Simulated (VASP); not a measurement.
# TiO2 (P2_1/c) in VASP: further runs

Aim: see how the results for TiO2 move with the level of theory and the settings. Levels: r2SCAN, LDA, HF. Tasks: single point.

Program: VASP 6.6.1. These are calculated values, not measurements. Logs are shortened: lines on timing, memory, paths and dates and some standing lists are left out, and cuts for length are marked.

## 1. The cell of the first run

Symmetry: P2_1/c, No. 14, monoclinic system. Conventional cell: a = 4.813 Å, b = 4.872 Å, c = 5.041 Å, α = 90.00°, β = 99.86°, γ = 90.00°. Ti (site symmetry 1) has 7 O at 1.88 to 2.20 Å within 2.5 Å. O (site symmetry 1) has 4 Ti at 2.00 to 2.20 Å and 8 O at 2.41 to 2.80 Å within 2.8 Å. Within 2.5 Å of O (site symmetry 1) lie 3 Ti at 1.88 to 2.03 Å and 2 O at 2.41 to 2.43 Å.

## 2. Single point, r2SCAN

POSCAR reads:

```
TiO2
1.0
    4.8126997814      0.0000000000      0.0000000000
    0.0000000000      4.8718844600      0.0000000000
   -0.8628854487      0.0000000000      4.9665942755
Ti O
4 8
Direct
    0.2774352600      0.4471916400      0.7131482700
    0.7225647400      0.9471916400      0.7868517300
    0.7225647400      0.5528083600      0.2868517300
    0.2774352600      0.0528083600      0.2131482700
    0.4453609900      0.7423682600      0.9667718600
    0.5546390100      0.2423682600      0.5332281400
    0.5546390100      0.2576317400      0.0332281400
    0.4453609900      0.7576317400      0.4667718600
    0.0638382200      0.3230344800      0.3515567400
    0.9361617800      0.8230344800      0.1484432600
    0.9361617800      0.6769655200      0.6484432600
    0.0638382200      0.1769655200      0.8515567400
```

INCAR.step1 reads:

```
SYSTEM = TiO2
  PREC = Accurate
  ENCUT = 520
  ISMEAR = 0
  SIGMA = 0.01
  LREAL = .False.
  LASPH = .True.
  NELM = 80
  NBANDS = 60
  GGA = PE
  ALGO = Normal
  EDIFF = 1E-4
  LWAVE = .True.
  LCHARG = .False.
  LUSENCCL = .False.
```

INCAR.step2 reads:

```
SYSTEM = TiO2
  PREC = Accurate
  ENCUT = 520
  EDIFF = 1E-6
  ISMEAR = 0
  SIGMA = 0.01
  LREAL = .False.
  LASPH = .True.
  NELM = 80
  ALGO = Normal
  ISIF = 2
  LWAVE = .False.
  LCHARG = .False.
  METAGGA = R2SCAN
  LMIXTAU = .True.
  NBANDS = 60
  ISTART = 1
  LUSENCCL = .False.
```

KPOINTS reads:

```
regular mesh
0
Gamma
  2 2 2
  0 0 0
```

Potentials or basis: VASP PAW PBE potentials, release 64 (Ti_sv, O).

Launch:

```sh
cat potpaw_PBE.64/Ti_sv/POTCAR potpaw_PBE.64/O/POTCAR > POTCAR
cp INCAR.step1 INCAR
mpirun -np 1 vasp_std > vasp.out
cp INCAR.step2 INCAR
mpirun -np 1 vasp_std > vasp.out
```

OUTCAR:

```text
SYSTEM = TiO2
   PREC = Accurate
   ENCUT = 520
   EDIFF = 1E-6
   ISMEAR = 0
   LREAL = .False.
   LASPH = .True.
   NELM = 80
   ISIF = 2
   METAGGA = R2SCAN
   ISTART = 1

 ion  position               nearest neighbor table
   1  0.277  0.447  0.713-  12 1.88  11 1.97   5 2.00   6 2.00   9 2.03   7 2.12   8 2.20
   2  0.723  0.947  0.787-  11 1.88  12 1.97   6 2.00   5 2.00  10 2.03   8 2.12   7 2.20
   3  0.723  0.553  0.287-  10 1.88   9 1.97   7 2.00   8 2.00  11 2.03   5 2.12   6 2.20
   4  0.277  0.053  0.213-   9 1.88  10 1.97   8 2.00   7 2.00  12 2.03   6 2.12   5 2.20
   5  0.445  0.742  0.967-   1 2.00   2 2.00   3 2.12   4 2.20
   6  0.555  0.242  0.533-   2 2.00   1 2.00   4 2.12   3 2.20
   7  0.555  0.258  0.033-   3 2.00   4 2.00   1 2.12   2 2.20
   8  0.445  0.758  0.467-   4 2.00   3 2.00   2 2.12   1 2.20
   9  0.064  0.323  0.352-   4 1.88   3 1.97   1 2.03
  10  0.936  0.823  0.148-   3 1.88   4 1.97   2 2.03
  11  0.936  0.677  0.648-   2 1.88   1 1.97   3 2.03
  12  0.064  0.177  0.852-   1 1.88   2 1.97   4 2.03

  LATTYP: Found a simple monoclinic cell.
 ALAT       =     4.8126997814
 B/A-ratio  =     1.0122976045
 C/A-ratio  =     1.0474359860
 COS(beta)  =    -0.1711736391

  Lattice vectors:

 A1 = (   4.8126997814,   0.0000000000,   0.0000000000)
 A2 = (   0.0000000000,   4.8718844600,   0.0000000000)
 A3 = (  -0.8628854487,   0.0000000000,   4.9665942755)

Analysis of symmetry for initial positions (statically):
=====================================================================
 Subroutine PRICEL returns:
 Original cell was already a primitive cell.

 Routine SETGRP: Setting up the symmetry group for a
 simple monoclinic supercell.

 Subroutine GETGRP returns: Found  4 space group operations
 (whereof  2 operations were pure point group operations)
 out of a pool of  4 trial point group operations.

The static configuration has the point symmetry S_2 .
 The point group associated with its full space group is C_2h.

Analysis of symmetry for dynamics (positions and initial velocities):
=====================================================================
 Subroutine PRICEL returns:
 Original cell was already a primitive cell.

 Routine SETGRP: Setting up the symmetry group for a
 simple monoclinic supercell.

 Subroutine GETGRP returns: Found  4 space group operations
 (whereof  2 operations were pure point group operations)
 out of a pool of  4 trial point group operations.

The dynamic configuration has the point symmetry S_2 .
 The point group associated with its full space group is C_2h.

 Subroutine INISYM returns: Found  4 space group operations
 (whereof  2 operations are pure point group operations),
 and found     1 'primitive' translations

----------------------------------------------------------------------------------------

                                     Primitive cell

  volume of cell :     116.4513

  direct lattice vectors                    reciprocal lattice vectors
     4.812699781  0.000000000  0.000000000     0.207783582 -0.000000000  0.036099874
     0.000000000  4.871884460  0.000000000     0.000000000  0.205259383 -0.000000000
    -0.862885449  0.000000000  4.966594276     0.000000000  0.000000000  0.201345217

  length of vectors
     4.812699781  4.871884460  5.040994941     0.210896225  0.205259383  0.201345217

  position of ions in fractional coordinates (direct lattice)
     0.277435260  0.447191640  0.713148270
     0.722564740  0.947191640  0.786851730
     0.722564740  0.552808360  0.286851730
     0.277435260  0.052808360  0.213148270
     0.445360990  0.742368260  0.966771860
     0.554639010  0.242368260  0.533228140
     0.554639010  0.257631740  0.033228140
     0.445360990  0.757631740  0.466771860
     0.063838220  0.323034480  0.351556740
     0.936161780  0.823034480  0.148443260
     0.936161780  0.676965520  0.648443260
     0.063838220  0.176965520  0.851556740

  ion indices of the primitive-cell ions
   primitive index   ion index
                 1           1
                 2           2
                 3           3
                 4           4
                 5           5
                 6           6
                 7           7
                 8           8
                 9           9
                10          10
                11          11
                12          12

----------------------------------------------------------------------------------------

 KPOINTS: regular mesh

Automatic generation of k-mesh.
 Grid dimensions read from file:
 generate k-points for:    2    2    2

 Generating k-lattice:

  Cartesian coordinates                     Fractional coordinates (reciprocal lattice)
     0.103891791 -0.000000000  0.018049937     0.500000000  0.000000000  0.000000000
     0.000000000  0.102629692 -0.000000000     0.000000000  0.500000000  0.000000000
     0.000000000  0.000000000  0.100672608     0.000000000  0.000000000  0.500000000

  Length of vectors
     0.105448113  0.102629692  0.100672608

  Shift w.r.t. Gamma in fractional coordinates (k-lattice)
     0.000000000  0.000000000  0.000000000

 Subroutine IBZKPT returns following result:
 ===========================================

 Found      8 irreducible k-points:

 Following reciprocal coordinates:
            Coordinates               Weight
  0.000000  0.000000  0.000000      1.000000
  0.500000  0.000000  0.000000      1.000000
  0.000000  0.500000  0.000000      1.000000
  0.500000  0.500000  0.000000      1.000000
  0.000000  0.000000  0.500000      1.000000
  0.500000  0.000000  0.500000      1.000000
  0.000000  0.500000  0.500000      1.000000
  0.500000  0.500000  0.500000      1.000000
   k-points           NKPTS =      8   k-points in BZ     NKDIM =      8   number of bands    NBANDS=     60
   number of dos      NEDOS =    301   number of ions     NIONS =     12
   total plane-waves  NPLWV =  51840
   dimension x,y,z NGX =    36 NGY =   36 NGZ =   40
   dimension x,y,z NGXF=    72 NGYF=   72 NGZF=   80
   ions per type =               4   8
   NGX,Y,Z   is equivalent  to a cutoff of  12.44, 12.28, 13.19 a.u.
   NGXF,Y,Z  is equivalent  to a cutoff of  24.87, 24.57, 26.38 a.u.
 SYSTEM =  TiO2
   PREC   = accura    normal or accurate (medium, high low for compatibility)
   ISTART =      1    job   : 0-new  1-cont  2-samecut
   ICHARG =      0    charge: 1-file 2-atom 10-const
   ISPIN  =      1    spin polarized calculation?
   LNONCOLLINEAR =      F non collinear calculations
   LSORBIT =      F    spin-orbit coupling
   LASPH  =      T    aspherical Exc in radial PAW
   ENCUT  =  520.0 eV  38.22 Ry    6.18 a.u.   8.95  9.06  9.37*2*pi/ulx,y,z
   NELM   =     80;   NELMIN=  2; NELMDL=  0     # of ELM steps
   EDIFF  = 0.1E-05   stopping-criterion for ELM
   LREAL  =      F    real-space projection
   EDIFFG = 0.1E-04   stopping-criterion for IOM
   NSW    =      0    number of steps for IOM
   IBRION =     -1    ionic relax: 0-MD 1-quasi-New 2-CG
   NFREE  =      0    steps in history (QN), initial steepest desc. (CG)
   ISIF   =      2    stress and relaxation
   ISYM   =      2    0-nonsym 1-usesym 2-fastsym
   POTIM  = 0.5000    time-step for ionic-motion
   TEBEG  =    0.0;   TEEND  =   0.0 temperature during run
   PSTRESS=    0.0 pullay stress
   NELECT =      96.0000    total number of electrons
   NUPDOWN=      -1.0000    fix difference up-down
   EMIN   =  10.00;   EMAX   =-10.00  energy-range for DOS
   EFERMI =   0.00;   METHOD = LEGACY
   ISMEAR =     0;   SIGMA  =   0.01  broadening in eV -4-tet -1-fermi 0-gaus
   EFERMI_NEDOS =   21; number of points for ismear=-14 and -15
   IALGO  =     38    algorithm
   IMIX   =      4    mixing-type and parameters
     AMIX     =   0.40;   BMIX     =  1.00
     AMIX_MAG =   1.60;   BMIX_MAG =  1.00
  volume/ion in A,a.u.               =       9.70        65.49
  Fermi-wavevector in a.u.,A,eV,Ry     =   1.535031  2.900788 32.059674  2.356320
  Thomas-Fermi vector in A             =   2.641876
   LORBIT       =      0    0 simple, 1 ext, 2 COOP (PROOUT), +10 PAW based schemes
   METAGGA = R2SCAN    functional components
   LHFCALC =     F    Hartree Fock is set to
   AEXX    =    0.0000 exact exchange contribution
   IVDW    =     0    specifies the selected vdW correction
   LEPSILON=     F    determine dielectric tensor
   LRPA    =     F    only Hartree local field effects (RPA)
 non-spin polarized calculation
 Gauss-broadening in eV      SIGMA  =   0.01
  energy-cutoff  :      520.00
  volume of cell :      116.45
 maximum number of plane-waves:      3172
 NGX is ok and might be reduce to    36
   NGX = 17   NGY = 19   NGZ = 19

 number of electron      95.9999990 magnetization

 Free energy of the ion-electron system (eV)
  ---------------------------------------------------
  ext. energy  EPLUGINS =         0.00000000
  ---------------------------------------------------
  free energy    TOTEN  =      -139.18892475 eV

  energy without entropy =     -139.18892475  energy(sigma->0) =     -139.18892475

 E-fermi :   5.5339     XC(G=0): -12.6335

 val. band max:        5.3596558234   @ k =   0.0000   0.0000   0.0000
 cond. band min:       8.0332717929   @ k =   0.5000   0.0000   0.0000
 fundamental gap:      2.6736159695
 Fermi energy:         5.5338575691

 k-point     1 :       0.0000    0.0000    0.0000
  band No.  band energies     occupation
      1     -53.5444      2.00000
      2     -53.5079      2.00000
      3     -53.5067      2.00000
      4     -53.5052      2.00000
      5     -28.9272      2.00000
      6     -28.9003      2.00000
[... 52 lines left out ...]
     59      10.3032      0.00000
     60      10.3240      0.00000

 k-point     2 :       0.5000    0.0000    0.0000
  band No.  band energies     occupation
      1     -53.5316      2.00000
      2     -53.5207      2.00000
      3     -53.5109      2.00000
      4     -53.5009      2.00000
      5     -28.8912      2.00000
      6     -28.8210      2.00000
[... 375 lines left out ...]
      4     -53.5113      2.00000
      5     -28.8982      2.00000
      6     -28.8982      2.00000
[... 52 lines left out ...]
     59       9.7610      0.00000
     60       9.7610      0.00000

------------------------ aborting loop because EDIFF is reached ----------------------------------------

  FORCE on cell =-STRESS in cart. coord.  units (eV):
  Direction    XX          YY          ZZ          XY          YZ          ZX
  --------------------------------------------------------------------------------------
  -------------------------------------------------------------------------------------
  Total       -0.0528744     -0.0128979      0.2033308      0.0000000      0.0000000     -0.0895800
  in kB       -0.7274637     -0.1774538      2.7974950      0.0000000      0.0000000     -1.2324727
  external PRESSURE =       0.6308591 kB  Pullay stress =       0.0000000 kB

 VOLUME and BASIS-vectors are now :
 -----------------------------------------------------------------------------
  energy-cutoff  :      520.00
  volume of cell :      116.45
      direct lattice vectors                 reciprocal lattice vectors
     4.812699781  0.000000000  0.000000000     0.207783582 -0.000000000  0.036099874
     0.000000000  4.871884460  0.000000000     0.000000000  0.205259383 -0.000000000
    -0.862885449  0.000000000  4.966594276     0.000000000  0.000000000  0.201345217

 POSITION                                       TOTAL-FORCE (eV/Angst)
 -----------------------------------------------------------------------------------
      0.71985      2.17867      3.54192        -0.056368     -0.030473     -0.015548
      2.79852      4.61461      3.90797         0.056368     -0.030473      0.015548
      3.22997      2.69322      1.42468         0.056368      0.030473      0.015548
      1.15129      0.25728      1.05862        -0.056368      0.030473     -0.015548
      1.30918      3.61673      4.80156        -0.000390     -0.017929     -0.010376
      2.20920      1.18079      2.64833         0.000390     -0.017929      0.010376
      2.64064      1.25515      0.16503         0.000390      0.017929      0.010376
      1.74062      3.69109      2.31827        -0.000390      0.017929     -0.010376
      0.00388      1.57379      1.74604         0.026203      0.004612      0.002060
      4.37738      4.00973      0.73726        -0.026203      0.004612     -0.002060
      3.94593      3.29810      3.22055        -0.026203     -0.004612     -0.002060
     -0.42756      0.86216      4.22934         0.026203     -0.004612      0.002060
 -----------------------------------------------------------------------------------
    total drift:                                0.000000      0.000000     -0.000000

  FREE ENERGIE OF THE ION-ELECTRON SYSTEM (eV)
  ---------------------------------------------------
  free  energy   TOTEN  =      -139.1889247543 eV

  energy  without entropy=     -139.1889247543  energy(sigma->0) =     -139.18892475
```

Run time: 65 s. Hardware: 1 × NVIDIA H100 80GB with 1 thread of AMD EPYC 7R13 (Zen 3), shared host; peak memory 1.3 GiB.

What came out:

| Quantity | Value |
| --- | --- |
| Free energy | -139.1889 eV |
| Pressure | 0.1 GPa |
| Largest force | 0.066 eV/Å |
| Band gap on the k mesh | 2.67 eV (least direct gap 2.74 eV) |

Forces in eV/Å, atoms in the order of the input:
```
Ti  -0.056 -0.030 -0.016
Ti   0.056 -0.030  0.016
Ti   0.056  0.030  0.016
Ti  -0.056  0.030 -0.016
O    0.000 -0.018 -0.010
O    0.000 -0.018  0.010
O    0.000  0.018  0.010
O    0.000  0.018 -0.010
O    0.026  0.005  0.002
O   -0.026  0.005 -0.002
O   -0.026 -0.005 -0.002
O    0.026 -0.005  0.002
```

Caveat: the k points lie up to 0.66 Å⁻¹ apart; the PAW data sets were made with another functional, which shifts forces and pressure a little.

[end of part 1 of 2]
